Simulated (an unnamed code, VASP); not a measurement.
**MoSe2: VASP beside the unnamed code**

Aim: how closely do two programs agree when they are given the same cell, functional and k mesh? The cell is taken from a series of runs on this material, whose earlier steps may have relaxed, scaled, displaced or heated it; both programs get it as it stands.

Calculated with the unnamed code; plane waves, with VASP 6.6.1 beside it; PBE with D3(BJ).

## (1) The structure

Symmetry: P6_3/mmc, No. 194, hexagonal system. The conventional cell has a = 3.265 Å, b = 3.265 Å, c = 12.568 Å, α = 90.00°, β = 90.00°, γ = 120.00°. Nearest to Se lie 3 Mo at 2.52 Å. Nearest to Mo lie 6 Se at 2.52 Å. Farther neighbours and most contacts between anions are not listed.

Structure file:

```xyz
6
Lattice="3.2649 0.0000 0.0000 -1.6324 2.8274 0.0000 0.0000 0.0000 12.5685" Properties=species:S:1:pos:R:3 pbc="T T T"
Se    0.0000    1.8850    7.7512
Se    1.6324    0.9425    1.4670
Se    0.0000    1.8850   11.1015
Se    1.6324    0.9425    4.8173
Mo    0.0000    1.8850    3.1421
Mo    1.6324    0.9425    9.4263
```

## (2) VASP: zone-centre phonons, PBE with D3(BJ)

Second derivatives magnify differences that forces hide, and they need a tight electronic threshold.

Lines of VASP's logs that name or quote its potential files are left out.

File INCAR:

```
SYSTEM = MoSe2
PREC = Accurate
ENCUT = 500
EDIFF = 1E-08
NELM = 120
ISMEAR = 0
SIGMA = 0.01
LREAL = .FALSE.
ALGO = Normal
GGA = PE
IVDW = 12
NBANDS = 32
LASPH = .TRUE.
LORBIT = 11
LWAVE = .FALSE.
LCHARG = .FALSE.
ISIF = 2
IBRION = 6
NFREE = 2
POTIM = 0.015
NSW = 1
GGA_COMPAT = .FALSE.
EFERMI = MIDGAP
KPAR = 2
```

File POSCAR:

```
MoSe2
1.0
    3.2648517524      0.0000000000      0.0000000000
   -1.6324258762      2.8274445572      0.0000000000
    0.0000000000      0.0000000000     12.5684520610
Se Mo
4 2
Direct
    0.3333333334      0.6666666668      0.6167175671
    0.6666666668      0.3333333334      0.1167175671
    0.3333333334      0.6666666668      0.8832824329
    0.6666666668      0.3333333334      0.3832824329
    0.3333333334      0.6666666668      0.2500000000
    0.6666666668      0.3333333334      0.7500000000
```

File KPOINTS:

```
Automatic mesh
0
Gamma
12 12 3
0 0 0
```

Potentials, in the order of the species: Se and Mo_sv (PBE family, release 64).

Started as:

```bash
$ mpirun -np 2 vasp_std
```

Numbers of over 12 decimals in the logs are rounded to 6 here.

The log of the run:

```text
[banner, memory and clock lines left out]
running    2 mpi-ranks, on    1 nodes
 distrk:  each k-point on    1 cores,    2 groups
 distr:  one band on    1 cores,    1 groups

 POSCAR found type information on POSCAR SeMo
 POSCAR found :  2 types and       6 ions
 LDA part: xc-table for (Slater+PW92), standard interpolation
 POSCAR, INCAR and KPOINTS ok, starting setup
 FFT: planning ... GRIDC
 FFT: planning ... GRID_SOFT
 FFT: planning ... GRID
 WAVECAR not read
 entering main loop
       N       E                     dE             d eps       ncg     rms          rms(c)
DAV:   1     0.432001879653E+03    0.43200E+03   -0.28518E+04  2744   0.148E+03
DAV:   2    -0.188554605657E+02   -0.45086E+03   -0.43892E+03  3048   0.373E+02
DAV:   3    -0.411891376125E+02   -0.22334E+02   -0.21976E+02  3064   0.721E+01
DAV:   4    -0.416266872861E+02   -0.43755E+00   -0.43615E+00  2920   0.990E+00
DAV:   5    -0.416359271663E+02   -0.92399E-02   -0.92325E-02  3144   0.125E+00    0.256E+01
DAV:   6    -0.404376995412E+02    0.11982E+01   -0.13307E+01  2624   0.196E+01    0.762E+00
DAV:   7    -0.401095217710E+02    0.32818E+00   -0.88316E+00  2656   0.139E+01    0.676E+00
DAV:   8    -0.397385647608E+02    0.37096E+00   -0.14116E+00  2936   0.628E+00    0.178E+00
DAV:   9    -0.397441451187E+02   -0.55804E-02   -0.13060E-01  3112   0.178E+00    0.102E+00
DAV:  10    -0.397391300132E+02    0.50151E-02   -0.28309E-02  2976   0.992E-01    0.134E-01
DAV:  11    -0.397393579976E+02   -0.22798E-03   -0.10517E-03  2984   0.173E-01    0.537E-02
DAV:  12    -0.397393446238E+02    0.13374E-04   -0.23522E-04  3056   0.881E-02    0.167E-02
DAV:  13    -0.397393584959E+02   -0.13872E-04   -0.35887E-05  2896   0.315E-02    0.147E-02
DAV:  14    -0.397393587011E+02   -0.20521E-06   -0.89722E-06  3184   0.158E-02    0.254E-03
DAV:  15    -0.397393587104E+02   -0.93314E-08   -0.29498E-07  2584   0.257E-03    0.314E-03
DAV:  16    -0.397393587121E+02   -0.16780E-08   -0.16354E-07  3216   0.211E-03    0.230E-04
DAV:  17    -0.397393587037E+02    0.84538E-08   -0.49040E-09  1944   0.349E-04
   1 F= -.42674919E+02 E0= -.42674919E+02  d E =0.000000E+00
[... from here on, the cycles between the ionic steps are left out ...]
   2 F= -.42673955E+02 E0= -.42673955E+02  d E =0.000000E+00
   3 F= -.42673955E+02 E0= -.42673955E+02  d E =0.000000E+00
   4 F= -.42672568E+02 E0= -.42672568E+02  d E =0.000000E+00
   5 F= -.42673753E+02 E0= -.42673753E+02  d E =0.000000E+00
   6 F= -.42672912E+02 E0= -.42672912E+02  d E =0.000000E+00
   7 F= -.42672912E+02 E0= -.42672912E+02  d E =0.000000E+00
   8 F= -.42671873E+02 E0= -.42671873E+02  d E =0.000000E+00
 Finite differences progress:
  Degree of freedom:   4/  4
  Displacement:        1/  2
  Total:               7/  8
 bond charge predicted
       N       E                     dE             d eps       ncg     rms          rms(c)
DAV:   1    -0.397230471692E+02    0.13259E-01   -0.54887E+00  3200   0.157E+01    0.323E-01
DAV:   2    -0.397365809522E+02   -0.13534E-01   -0.14358E-01  3728   0.236E+00    0.130E-01
DAV:   3    -0.397362904716E+02    0.29048E-03   -0.18961E-03  4080   0.269E-01    0.722E-02
DAV:   4    -0.397363010369E+02   -0.10565E-04   -0.69114E-04  3968   0.133E-01    0.381E-02
DAV:   5    -0.397363038807E+02   -0.28438E-05   -0.88570E-05  4128   0.520E-02    0.250E-02
DAV:   6    -0.397363056219E+02   -0.17412E-05   -0.13630E-05  4144   0.229E-02    0.117E-02
DAV:   7    -0.397363059791E+02   -0.35722E-06   -0.33328E-06  4160   0.105E-02    0.330E-03
DAV:   8    -0.397363059336E+02    0.45507E-07   -0.10285E-06  3976   0.600E-03    0.111E-03
DAV:   9    -0.397363059344E+02   -0.74851E-09   -0.89145E-08  3952   0.168E-03
   9 F= -.42671873E+02 E0= -.42671873E+02  d E =0.000000E+00
 Finite differences progress:
  Degree of freedom:   4/  4
  Displacement:        2/  2
  Total:               8/  8
```

Hardware: 2 MPI ranks of Intel Xeon Platinum 8259CL at 2.50GHz (Skylake/Cascade Lake), shared host.

Parts of OUTCAR (step 2):

```text
ion  position               nearest neighbor table
   1  0.333  0.667  0.617-   6 2.52   6 2.52   6 2.52
   2  0.667  0.333  0.117-   5 2.52   5 2.52   5 2.52
   3  0.333  0.667  0.883-   6 2.52   6 2.52   6 2.52
   4  0.667  0.333  0.383-   5 2.52   5 2.52   5 2.52
   5  0.333  0.667  0.250-   2 2.52   4 2.52   2 2.52   4 2.52   2 2.52   4 2.52
   6  0.667  0.333  0.750-   1 2.52   3 2.52   1 2.52   3 2.52   1 2.52   3 2.52

  LATTYP: Found a hexagonal cell.
 ALAT       =     3.2648517524
 C/A-ratio  =     3.8496241221

 Subroutine GETGRP returns: Found 24 space group operations
 (whereof 12 operations were pure point group operations)

The static configuration has the point symmetry D_3d.
 The point group associated with its full space group is D_6h.

 Found     38 irreducible k-points:

   k-points           NKPTS =     38   k-points in BZ     NKDIM =     38   number of bands    NBANDS=     32

   dimension x,y,z NGX =    24 NGY =   24 NGZ =   96
   dimension x,y,z NGXF=    48 NGYF=   48 NGZF=  192

   ENCUT  =  500.0 eV  36.75 Ry    6.06 a.u.   5.95  5.95 22.92*2*pi/ulx,y,z

   NELECT =      52.0000    total number of electrons

 k-points in reciprocal lattice and weights: Automatic mesh
   0.00000000  0.00000000  0.00000000       0.002
   0.08333333  0.00000000  0.00000000       0.014
   0.16666667  0.00000000  0.00000000       0.014
   0.25000000  0.00000000  0.00000000       0.014
   0.33333333  0.00000000  0.00000000       0.014
   0.41666667  0.00000000  0.00000000       0.014
   0.50000000  0.00000000  0.00000000       0.007
   0.08333333  0.08333333  0.00000000       0.014
   0.16666667  0.08333333  0.00000000       0.028
[...]
0.33333333  0.25000000  0.33333333       0.056
   0.33333333  0.33333333  0.33333333       0.009

 Edisp (eV)   -2.93557

 average (electrostatic) potential at core
       1 -51.5756       2 -51.5741       3 -51.5719       4 -51.5741       5 -74.9589
       6 -74.9589

 E-fermi :   7.3628

 k-point     1 :       0.0000    0.0000    0.0000
  band No.  band energies     occupation
    ...
     22       5.5059      2.00000
     23       5.5059      2.00000
     24       5.7305      2.00000
     25       6.4088      2.00000
     26       7.0157      2.00000
     27       9.4488      0.00000
     28       9.4488      0.00000
     29       9.5457      0.00000
     30       9.5457      0.00000
     31       9.5940      0.00000
    ...

 k-point     2 :       0.0833    0.0000    0.0000
  band No.  band energies     occupation
    ...
     22       5.3471      2.00000
     23       5.4902      2.00000
     24       5.7620      2.00000
     25       6.5052      2.00000
     26       6.8236      2.00000
     27       9.2498      0.00000
     28       9.2770      0.00000
     29       9.3418      0.00000
     30       9.4041      0.00000
     31       9.4490      0.00000
    ...

 k-point     3 :       0.1667    0.0000    0.0000
  band No.  band energies     occupation
    ...
     22       4.9766      2.00000
     23       5.2964      2.00000
     24       5.7886      2.00000
     25       6.2196      2.00000
     26       6.2907      2.00000
     27       8.5471      0.00000
     28       8.9125      0.00000
     29       9.0332      0.00000
     30       9.1404      0.00000
     31       9.3643      0.00000
    ...

  FREE ENERGIE OF THE ION-ELECTRON SYSTEM (eV)
  ---------------------------------------------------
  free  energy   TOTEN  =       -42.6718728053 eV

  energy  without entropy=      -42.6718728053  energy(sigma->0) =      -42.67187281

 Eigenvectors and eigenvalues of the dynamical matrix
 ----------------------------------------------------

   1 f  =   10.593413 THz    66.560375 2PiTHz  353.358213 cm-1    43.810815 meV
             X         Y         Z           dx          dy          dz
      0.000000  1.884963  7.751185    -0.000000   -0.000000   -0.311104
      1.632426  0.942482  1.466959    -0.000000   -0.000000    0.311104
      0.000000  1.884963 11.101493    -0.000000   -0.000000   -0.311104
      1.632426  0.942482  4.817267    -0.000000   -0.000000    0.311104
      0.000000  1.884963  3.142113     0.000000    0.000000   -0.553559
      1.632426  0.942482  9.426339     0.000000    0.000000    0.553559

   2 f  =   10.460131 THz    65.722943 2PiTHz  348.912420 cm-1    43.259607 meV
             X         Y         Z           dx          dy          dz
      0.000000  1.884963  7.751185    -0.000000    0.000000    0.307394
      1.632426  0.942482  1.466959    -0.000000    0.000000    0.307394
      0.000000  1.884963 11.101493    -0.000000    0.000000    0.307394
      1.632426  0.942482  4.817267    -0.000000    0.000000    0.307394
      0.000000  1.884963  3.142113     0.000000   -0.000000   -0.557690
      1.632426  0.942482  9.426339     0.000000   -0.000000   -0.557690

   3 f  =    8.530055 THz    53.595914 2PiTHz  284.531997 cm-1    35.277456 meV
             X         Y         Z           dx          dy          dz
      0.000000  1.884963  7.751185     0.000001   -0.307348    0.000000
      1.632426  0.942482  1.466959     0.000001   -0.307348   -0.000000
      0.000000  1.884963 11.101493     0.000001   -0.307348   -0.000000
      1.632426  0.942482  4.817267     0.000001   -0.307348    0.000000
      0.000000  1.884963  3.142113    -0.000001    0.557740    0.000000
      1.632426  0.942482  9.426339    -0.000001    0.557740   -0.000000

   4 f  =    8.530055 THz    53.595914 2PiTHz  284.531997 cm-1    35.277456 meV
             X         Y         Z           dx          dy          dz
      0.000000  1.884963  7.751185     0.307348    0.000001    0.000000
      1.632426  0.942482  1.466959     0.307348    0.000001    0.000000
      0.000000  1.884963 11.101493     0.307348    0.000001   -0.000000
      1.632426  0.942482  4.817267     0.307348    0.000001   -0.000000
      0.000000  1.884963  3.142113    -0.557740   -0.000001   -0.000000
      1.632426  0.942482  9.426339    -0.557740   -0.000001   -0.000000

   5 f  =    8.520239 THz    53.534239 2PiTHz  284.204574 cm-1    35.236860 meV
             X         Y         Z           dx          dy          dz
      0.000000  1.884963  7.751185     0.000001   -0.306804    0.000000
      1.632426  0.942482  1.466959    -0.000001    0.306804    0.000000
      0.000000  1.884963 11.101493     0.000001   -0.306804   -0.000000
      1.632426  0.942482  4.817267    -0.000001    0.306804   -0.000000
      0.000000  1.884963  3.142113     0.000002   -0.558340    0.000000
      1.632426  0.942482  9.426339    -0.000002    0.558340   -0.000000

   6 f  =    8.520239 THz    53.534239 2PiTHz  284.204574 cm-1    35.236860 meV
             X         Y         Z           dx          dy          dz
      0.000000  1.884963  7.751185    -0.306804   -0.000001    0.000000
      1.632426  0.942482  1.466959     0.306804    0.000001   -0.000000
      0.000000  1.884963 11.101493    -0.306804   -0.000001   -0.000000
      1.632426  0.942482  4.817267     0.306804    0.000001    0.000000
      0.000000  1.884963  3.142113    -0.558340   -0.000002    0.000000
      1.632426  0.942482  9.426339     0.558340    0.000002    0.000000

   7 f  =    7.430410 THz    46.686640 2PiTHz  247.851784 cm-1    30.729691 meV
             X         Y         Z           dx          dy          dz
      0.000000  1.884963  7.751185    -0.000000    0.000000    0.500000
      1.632426  0.942482  1.466959    -0.000000   -0.000000    0.500000
      0.000000  1.884963 11.101493    -0.000000    0.000000   -0.500000
      1.632426  0.942482  4.817267    -0.000000   -0.000000   -0.500000
      0.000000  1.884963  3.142113     0.000000    0.000000   -0.000000
      1.632426  0.942482  9.426339     0.000000   -0.000000    0.000000

   8 f  =    7.190021 THz    45.176236 2PiTHz  239.833292 cm-1    29.735525 meV
             X         Y         Z           dx          dy          dz
      0.000000  1.884963  7.751185    -0.000000   -0.000000   -0.500000
      1.632426  0.942482  1.466959     0.000000    0.000000    0.500000
      0.000000  1.884963 11.101493    -0.000000   -0.000000    0.500000
      1.632426  0.942482  4.817267     0.000000    0.000000   -0.500000
      0.000000  1.884963  3.142113    -0.000000   -0.000000   -0.000000
      1.632426  0.942482  9.426339     0.000000    0.000000    0.000000

   9 f  =    5.075810 THz    31.892255 2PiTHz  169.310800 cm-1    20.991854 meV
             X         Y         Z           dx          dy          dz
      0.000000  1.884963  7.751185     0.000002    0.500000   -0.000000
      1.632426  0.942482  1.466959     0.000002    0.500000    0.000000
      0.000000  1.884963 11.101493    -0.000002   -0.500000    0.000000
      1.632426  0.942482  4.817267    -0.000002   -0.500000   -0.000000
      0.000000  1.884963  3.142113    -0.000000   -0.000000   -0.000000
      1.632426  0.942482  9.426339     0.000000   -0.000000   -0.000000

  10 f  =    5.075810 THz    31.892255 2PiTHz  169.310800 cm-1    20.991854 meV
             X         Y         Z           dx          dy          dz
      0.000000  1.884963  7.751185     0.500000   -0.000002   -0.000000
      1.632426  0.942482  1.466959     0.500000   -0.000002    0.000000
      0.000000  1.884963 11.101493    -0.500000    0.000002    0.000000
      1.632426  0.942482  4.817267    -0.500000    0.000002   -0.000000
      0.000000  1.884963  3.142113    -0.000000   -0.000000    0.000000
      1.632426  0.942482  9.426339     0.000000   -0.000000    0.000000

  11 f  =    4.990305 THz    31.355011 2PiTHz  166.458655 cm-1    20.638234 meV
             X         Y         Z           dx          dy          dz
      0.000000  1.884963  7.751185    -0.000001   -0.500000    0.000000
      1.632426  0.942482  1.466959     0.000001    0.500000   -0.000000
      0.000000  1.884963 11.101493     0.000001    0.500000   -0.000000
      1.632426  0.942482  4.817267    -0.000001   -0.500000    0.000000
      0.000000  1.884963  3.142113     0.000000    0.000000   -0.000000
      1.632426  0.942482  9.426339     0.000000    0.000000    0.000000

  12 f  =    4.990305 THz    31.355011 2PiTHz  166.458655 cm-1    20.638234 meV
             X         Y         Z           dx          dy          dz
      0.000000  1.884963  7.751185    -0.500000    0.000001   -0.000000
      1.632426  0.942482  1.466959     0.500000   -0.000001    0.000000
      0.000000  1.884963 11.101493     0.500000   -0.000001    0.000000
      1.632426  0.942482  4.817267    -0.500000    0.000001    0.000000
      0.000000  1.884963  3.142113     0.000000    0.000000   -0.000000
      1.632426  0.942482  9.426339     0.000000    0.000000    0.000000

  13 f  =    1.763525 THz    11.080556 2PiTHz   58.824870 cm-1     7.293351 meV
             X         Y         Z           dx          dy          dz
      0.000000  1.884963  7.751185    -0.000000   -0.000000    0.391426
      1.632426  0.942482  1.466959     0.000000    0.000000   -0.391426
      0.000000  1.884963 11.101493    -0.000000   -0.000000    0.391426
      1.632426  0.942482  4.817267     0.000000    0.000000   -0.391426
      0.000000  1.884963  3.142113     0.000000    0.000000   -0.439968
      1.632426  0.942482  9.426339    -0.000000   -0.000000    0.439968
    [... 42 further lines ...]
      1.632426  0.942482  4.817267     0.370187    0.136011    0.000000
      0.000000  1.884963  3.142113     0.407990    0.149900    0.000000
      1.632426  0.942482  9.426339     0.407990    0.149900    0.000000

 ELASTIC MODULI CONTR FROM IONIC RELAXATION (kBar)
 Direction    XX          YY          ZZ          XY          YZ          ZX
 --------------------------------------------------------------------------------
 XX        -375.1545   -207.6065   -767.0134     -0.0000      0.0000      0.0000
 YY        -207.6065   -375.1545   -767.0134     -0.0000      0.0000     -0.0000
 ZZ        -767.0134   -767.0134  -2019.0422     -0.0000      0.0000     -0.0000
 XY          -0.0000     -0.0000     -0.0000    -83.7740     -0.0000      0.0000
 YZ          -0.0000     -0.0000      0.0000     -0.0000  -1078.6179     -0.0000
 ZX           0.0000     -0.0000     -0.0000     -0.0000     -0.0000  -1078.6163
 --------------------------------------------------------------------------------

 total charge
# of ion       s       p       d       tot
------------------------------------------
    1        1.481   2.333   0.068   3.882
    2        1.481   2.333   0.068   3.882
    3        1.481   2.333   0.068   3.882
    4        1.481   2.333   0.068   3.882
    5        2.276   6.189   3.969  12.434
    6        2.276   6.189   3.969  12.434
--------------------------------------------------
tot         10.478  21.711   8.208  40.397

[... 1 further part left out ...]
```

CONTCAR:

```
MoSe2
   1.00000000000000
     3.2648517523999998    0.0000000000000000    0.0000000000000000
    -1.6324258761999999    2.8274445572000002    0.0000000000000000
     0.0000000000000000    0.0000000000000000   12.5684520610000003
  Se              Mo
     4     2
Direct
     0.3333333333999988    0.6666666667999976    0.6167175670999967
     0.6666666667999976    0.3333333333999988    0.1167175670999967
     0.3333333333999988    0.6666666667999976    0.8832824329000033
     0.6666666667999976    0.3333333333999988    0.3832824329000033
     0.3333333333999988    0.6666666667999976    0.2488065356077901
     0.6666666667999976    0.3333333333999988    0.7500000000000000
```

This run has no spin polarisation, so a moment on Mo, if there is one, isn't seen. The last energy, forces, stress and levels in OUTCAR belong to the last displaced cell, not to the cell of POSCAR.

Levels, forces or a CONTCAR printed for this step are those of its last displaced cell, not of the structure at rest.

[end of part 1 of 2]

[Lines on the potential files, build, host, timing and source positions are cut from VASP's logs without a mark.]

[Logs are printed without paths, hosts, clocks, repeated set-up lines and the standing remarks that a program may print on its own settings, such as how far it seeks lower states.]

[Hosts, paths, dates, database ids (printed as entryN), source tags and the programs' standing remarks are cut or masked in the printed files.]

[VASP runs that did not converge can be left out without a line of their own.]
